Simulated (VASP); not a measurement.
# LaAg (Pm-3m) in VASP: notebook, part 2 of 2

VASP 6.6.1.

### Step 3. Relaxation of the atoms, r2SCAN

This run uses another cell than the first one, of 27.17 Å³/atom.

Contents of POSCAR:

```
LaAg
1.0
    3.7876016600      0.0000000000      0.0000000000
    0.0000000000      3.7876016600      0.0000000000
    0.0000000000      0.0000000000      3.7876016600
La Ag
1 1
Direct
    0.5000000000      0.5000000000      0.5000000000
    0.0000000000      0.0000000000      0.0000000000
```

Contents of INCAR.step1:

```
SYSTEM = LaAg
PREC     = Accurate       ! precision mode
ENCUT    = 520            ! plane-wave cutoff, eV
ISMEAR   = -1             ! smearing method
SIGMA    = 0.1            ! smearing width, eV
LREAL    = .FALSE.        ! projectors in reciprocal space
LASPH    = .TRUE.         ! aspherical terms in the spheres
NELM     = 80             ! most SCF steps
GGA      = PE             ! functional
ALGO     = Normal         ! electronic algorithm
EDIFF    = 1E-4           ! SCF threshold, eV
LWAVE    = .TRUE.         ! write WAVECAR
LCHARG   = .FALSE.        ! write CHGCAR
```

Contents of INCAR.step2:

```
SYSTEM = LaAg
PREC     = Accurate       ! precision mode
ENCUT    = 520            ! plane-wave cutoff, eV
EDIFF    = 1E-6           ! SCF threshold, eV
ISMEAR   = -1             ! smearing method
SIGMA    = 0.1            ! smearing width, eV
LREAL    = .FALSE.        ! projectors in reciprocal space
LASPH    = .TRUE.         ! aspherical terms in the spheres
NELM     = 80             ! most SCF steps
ALGO     = Normal         ! electronic algorithm
ISIF     = 2              ! what is computed and relaxed
LWAVE    = .FALSE.        ! write WAVECAR
LCHARG   = .FALSE.        ! write CHGCAR
METAGGA  = R2SCAN         ! meta-GGA
LMIXTAU  = .TRUE.       
IBRION   = 2              ! ionic algorithm
NSW      = 50             ! ionic steps
EDIFFG   = -0.01          ! ionic threshold
ISTART   = 1
```

Contents of KPOINTS:

```
Automatic mesh
0
G
  9 9 9
  0 0 0
```

Potentials or basis: VASP PAW PBE potentials, release 64 (La, Ag).

Run with:

```console
cat potpaw_PBE.64/La/POTCAR potpaw_PBE.64/Ag/POTCAR > POTCAR
cp INCAR.step1 INCAR
mpirun -np 1 vasp_std > vasp.out
cp INCAR.step2 INCAR
mpirun -np 1 vasp_std > vasp.out
```

OUTCAR:

```text
SYSTEM = LaAg
   PREC = Accurate
   ENCUT = 520
   EDIFF = 1E-6
   ISMEAR = -1
   LREAL = .FALSE.
   LASPH = .TRUE.
   NELM = 80
   ISIF = 2
   METAGGA = R2SCAN
   IBRION = 2
   NSW = 50
   EDIFFG = -0.01
   ISTART = 1

 ion  position               nearest neighbor table
   1  0.500  0.500  0.500-   2 3.28   2 3.28   2 3.28   2 3.28   2 3.28   2 3.28   2 3.28   2 3.28

   2  0.000  0.000  0.000-   1 3.28   1 3.28   1 3.28   1 3.28   1 3.28   1 3.28   1 3.28   1 3.28

  LATTYP: Found a simple cubic cell.
 ALAT       =     3.7876016600

  Lattice vectors:

 A1 = (   3.7876016600,   0.0000000000,   0.0000000000)
 A2 = (   0.0000000000,   3.7876016600,   0.0000000000)
 A3 = (   0.0000000000,   0.0000000000,   3.7876016600)

Analysis of symmetry for initial positions (statically):
=====================================================================
 Subroutine PRICEL returns:
 Original cell was already a primitive cell.

 Routine SETGRP: Setting up the symmetry group for a
 simple cubic supercell.

 Subroutine GETGRP returns: Found 48 space group operations
 (whereof 48 operations were pure point group operations)
 out of a pool of 48 trial point group operations.

The static configuration has the point symmetry O_h .

Analysis of symmetry for dynamics (positions and initial velocities):
=====================================================================
 Subroutine PRICEL returns:
 Original cell was already a primitive cell.

 Routine SETGRP: Setting up the symmetry group for a
 simple cubic supercell.

 Subroutine GETGRP returns: Found 48 space group operations
 (whereof 48 operations were pure point group operations)
 out of a pool of 48 trial point group operations.

The dynamic configuration has the point symmetry O_h .

 Subroutine INISYM returns: Found 48 space group operations
 (whereof 48 operations are pure point group operations),
 and found     1 'primitive' translations

[... 125 lines left out ...]
 conjugate gradient relaxation of ions
 non-spin polarized calculation
  energy-cutoff  :      520.00
  volume of cell :       54.34
 maximum number of plane-waves:      1480
   NGX = 15   NGY = 15   NGZ = 15

 number of electron      21.9999993 magnetization

 Free energy of the ion-electron system (eV)
  ---------------------------------------------------
  ext. energy  EPLUGINS =         0.00000000
  ---------------------------------------------------
  free energy    TOTEN  =       -51.66907803 eV

  energy without entropy =      -51.61820066  energy(sigma->0) =      -51.64363934

 E-fermi :   8.3006     XC(G=0): -11.0942

 val. band max:        8.2603659389   @ k =   0.4444   0.2222   0.2222
 cond. band min:       8.3006471804   @ k =   0.3333   0.2222   0.2222
 fundamental gap:      0.0402812415
 Fermi energy:         8.3005807903

 k-point     1 :       0.0000    0.0000    0.0000
  band No.  band energies     occupation
      1     -26.1023      2.00000
      2      -9.0417      2.00000
      3      -9.0417      2.00000
      4      -9.0417      2.00000
      5       2.6913      2.00000
      6       2.6913      2.00000
      7       2.8191      2.00000
      8       3.3545      2.00000
      9       3.3545      2.00000
     10       3.3545      2.00000
     11       8.5836      0.11140
     12       8.5836      0.11140
     13      10.1238      0.00000
     14      10.1238      0.00000
[... 401 lines left out ...]
      2      -9.6509      2.00000
      3      -9.4819      2.00000
      4      -9.0083      2.00000
      5       2.9378      2.00000
      6       2.9616      2.00000
      7       3.1333      2.00000
      8       3.1828      2.00000
      9       3.6036      2.00000
     10       5.6073      2.00000
     11       7.9888      1.91525
     12       8.8125      0.01189
     13       9.6689      0.00000
     14      10.0710      0.00000
     15      10.1517      0.00000

 [... further k-points ...]

------------------------ aborting loop because EDIFF is reached ----------------------------------------

  FORCE on cell =-STRESS in cart. coord.  units (eV):
  Direction    XX          YY          ZZ          XY          YZ          ZX
  --------------------------------------------------------------------------------------
  -------------------------------------------------------------------------------------
  Total        0.4089381      0.4089381      0.4089381     -0.0000000      0.0000000      0.0000000
  in kB       12.0579994     12.0579994     12.0579994     -0.0000000      0.0000000      0.0000000
  external PRESSURE =      12.0579994 kB  Pullay stress =       0.0000000 kB

 VOLUME and BASIS-vectors are now :
 -----------------------------------------------------------------------------
  energy-cutoff  :      520.00
  volume of cell :       54.34
      direct lattice vectors                 reciprocal lattice vectors
     3.787601660  0.000000000  0.000000000     0.264019316  0.000000000  0.000000000
     0.000000000  3.787601660  0.000000000     0.000000000  0.264019316  0.000000000
     0.000000000  0.000000000  3.787601660     0.000000000  0.000000000  0.264019316

 POSITION                                       TOTAL-FORCE (eV/Angst)
 -----------------------------------------------------------------------------------
      1.89380      1.89380      1.89380         0.000000      0.000000      0.000000
      0.00000      0.00000      0.00000         0.000000      0.000000      0.000000
 -----------------------------------------------------------------------------------
    total drift:                               -0.000000     -0.000000     -0.000000

  FREE ENERGIE OF THE ION-ELECTRON SYSTEM (eV)
  ---------------------------------------------------
  free  energy   TOTEN  =       -51.6690780270 eV

  energy  without entropy=      -51.6182006564  energy(sigma->0) =      -51.64363934

 reached required accuracy - stopping structural energy minimisation
```

Wall time 55 s (1 thread of Intel Xeon 6975P-C (Granite Rapids), shared host); peak memory 0.19 GiB.

Results:

```
Free energy             : -51.6691 eV
Pressure after relaxing : 1.2 GPa
Band gap on the k mesh  : zero (bands 11 and 12 overlap by 2.26 eV)
```

Final structure:
```xyz
2
Lattice="3.7876 0.0000 0.0000 0.0000 3.7876 0.0000 0.0000 0.0000 3.7876" Properties=species:S:1:pos:R:3 pbc="T T T"
La    1.8938    1.8938    1.8938
Ag    0.0000    0.0000    0.0000
```

Caveat: the relaxation stopped at its first step, so nothing moved; the PAW data sets were made with another functional, which shifts forces and pressure a little; spin-orbit coupling is left out, which moves the levels of the heavy elements.

### Step 4. Relaxation of the atoms, r2SCAN

This run uses another cell than the first one, of 28.83 Å³/atom.

Contents of POSCAR:

```
LaAg
1.0
    3.8633737000      0.0000000000      0.0000000000
    0.0000000000      3.8633737000      0.0000000000
    0.0000000000      0.0000000000      3.8633737000
La Ag
1 1
Direct
    0.5000000000      0.5000000000      0.5000000000
    0.0000000000      0.0000000000      0.0000000000
```

Contents of INCAR.step1:

```
ALGO     = Normal         # electronic algorithm
EDIFF    = 1E-4           # SCF threshold, eV
ENCUT    = 520            # plane-wave cutoff, eV
GGA      = PE             # functional
ISMEAR   = -1             # smearing method
LASPH    = T              # aspherical terms in the spheres
LCHARG   = F              # write CHGCAR
LREAL    = F              # projectors in reciprocal space
LWAVE    = T              # write WAVECAR
NELM     = 60             # most SCF steps
PREC     = Accurate       # precision mode
SIGMA    = 0.1            # smearing width, eV
```

Contents of INCAR.step2:

```
ALGO     = Normal         # electronic algorithm
EDIFF    = 1E-6           # SCF threshold, eV
EDIFFG   = -0.01          # ionic threshold
ENCUT    = 520            # plane-wave cutoff, eV
IBRION   = 2              # ionic algorithm
ISIF     = 2              # what is computed and relaxed
ISMEAR   = -1             # smearing method
ISTART   = 1            
LASPH    = T              # aspherical terms in the spheres
LCHARG   = F              # write CHGCAR
LMIXTAU  = T            
LREAL    = F              # projectors in reciprocal space
LWAVE    = F              # write WAVECAR
METAGGA  = R2SCAN         # meta-GGA
NELM     = 60             # most SCF steps
NSW      = 50             # ionic steps
PREC     = Accurate       # precision mode
SIGMA    = 0.1            # smearing width, eV
```

Contents of KPOINTS:

```
k-points
0
Gamma
  9 9 9
```

Run with:

```console
cat potpaw_PBE.64/La/POTCAR potpaw_PBE.64/Ag/POTCAR > POTCAR
cp INCAR.step1 INCAR
mpirun -np 1 vasp_std > vasp.out
cp INCAR.step2 INCAR
mpirun -np 1 vasp_std > vasp.out
```

It took 6 min on 1 thread of Intel Xeon 8259CL, shared host; peak memory 0.17 GiB.

The run converged. Its results:

```yaml
Free_energy: -51.6603 eV
Pressure_after_relaxing: -2.0 GPa
Band_gap_on_the_k_mesh: zero (bands 11 and 12 overlap by 2.06 eV)
```

Final structure:
```
La Ag
1.0
     3.86337    0.00000    0.00000
     0.00000    3.86337    0.00000
     0.00000    0.00000    3.86337
La Ag
1 1
Direct
  0.50000 0.50000 0.50000
  0.00000 0.00000 0.00000
```

Levels at points of the mesh, in eV from the Fermi level:
```csv
k point,band 7,band 8,band 9,band 10,band 11,band 12,band 13,band 14,band 15
"(0.00, 0.00, 0.00)",-5.33,-4.78,-4.78,-4.78,0.28,0.28,1.68,1.68,1.68
```

Caveat: the relaxation stopped at its first step, so nothing moved; the PAW data sets were made with another functional, which shifts forces and pressure a little; spin-orbit coupling is left out, which moves the levels of the heavy elements.

### Step 5. Relaxation of the atoms, r2SCAN

This run uses another cell than the first one, of 29.39 Å³/atom.

Contents of POSCAR:

```
LaAg
1.0
    3.8879818400      0.0000000000      0.0000000000
    0.0000000000      3.8879818400      0.0000000000
    0.0000000000      0.0000000000      3.8879818400
La Ag
1 1
Direct
    0.5000000000      0.5000000000      0.5000000000
    0.0000000000      0.0000000000      0.0000000000
```

Contents of INCAR.step1:

```
SYSTEM = LaAg
  PREC = Accurate
  ENCUT = 520
  ISMEAR = -1
  SIGMA = 0.1
  LREAL = .FALSE.
  LASPH = .TRUE.
  NELM = 80
  GGA = PE
  ALGO = Normal
  EDIFF = 1E-4
  LWAVE = .TRUE.
  LCHARG = .FALSE.
```

Contents of INCAR.step2:

```
SYSTEM = LaAg
  PREC = Accurate
  ENCUT = 520
  EDIFF = 1E-7
  ISMEAR = -1
  SIGMA = 0.1
  LREAL = .FALSE.
  LASPH = .TRUE.
  NELM = 80
  ALGO = Normal
  ISIF = 2
  LWAVE = .FALSE.
  LCHARG = .FALSE.
  METAGGA = R2SCAN
  LMIXTAU = .TRUE.
  IBRION = 2
  NSW = 50
  EDIFFG = -0.01
  ISTART = 1
```

Contents of KPOINTS:

```
Automatic mesh
0
G
  9 9 9
  0 0 0
```

Run with:

```console
cat potpaw_PBE.64/La/POTCAR potpaw_PBE.64/Ag/POTCAR > POTCAR
cp INCAR.step1 INCAR
mpirun -np 1 vasp_std > vasp.out
cp INCAR.step2 INCAR
mpirun -np 1 vasp_std > vasp.out
```

It took 5.2 min on 1 thread of Intel Xeon 8259CL, shared host; peak memory 0.18 GiB.

It converged, with:

```yaml
Free_energy: -51.6440 eV
Pressure_after_relaxing: -2.8 GPa
Band_gap_on_the_k_mesh: zero (bands 11 and 12 overlap by 2.00 eV)
```

Final structure:
```
La Ag
1.0
     3.88798    0.00000    0.00000
     0.00000    3.88798    0.00000
     0.00000    0.00000    3.88798
La Ag
1 1
Direct
  0.50000 0.50000 0.50000
  0.00000 0.00000 0.00000
```

Levels at points of the mesh, in eV from the Fermi level:
```csv
k point,band 9,band 10,band 11,band 12,band 13,band 14
"(0.00, 0.00, 0.00)",-4.74,-4.74,0.27,0.27,1.63,1.63
```

Caveat: the relaxation stopped at its first step, so nothing moved; the PAW data sets were made with another functional, which shifts forces and pressure a little; spin-orbit coupling is left out, which moves the levels of the heavy elements.

### Step 6. Overview

```csv
cell,gap on the mesh (eV),pressure (GPa)
"atoms relaxed from a = 3.762 Å, 2 atoms",none,2.5
"atoms relaxed from a = 3.788 Å, 2 atoms",none,1.2
"atoms relaxed from a = 3.863 Å, 2 atoms",none,-2.0
"atoms relaxed from a = 3.888 Å, 2 atoms",none,-2.8
```

Alike in all rows: task relaxation of the atoms; level r2SCAN; potentials or basis VASP PAW PBE potentials, release 64 (La, Ag); no spin polarisation; k mesh 9 × 9 × 9; cutoff (eV) 520; smearing fermi-dirac 0.1 eV.

Caveats: the relaxation stopped at its first step, so nothing moved; the PAW data sets were made with another functional, which shifts forces and pressure a little; spin-orbit coupling is left out, which moves the levels of the heavy elements.

Absolute energies hang on the potentials; compare differences alone.

The gap in the log of VASP goes by the Fermi energy; the results here count the filled bands.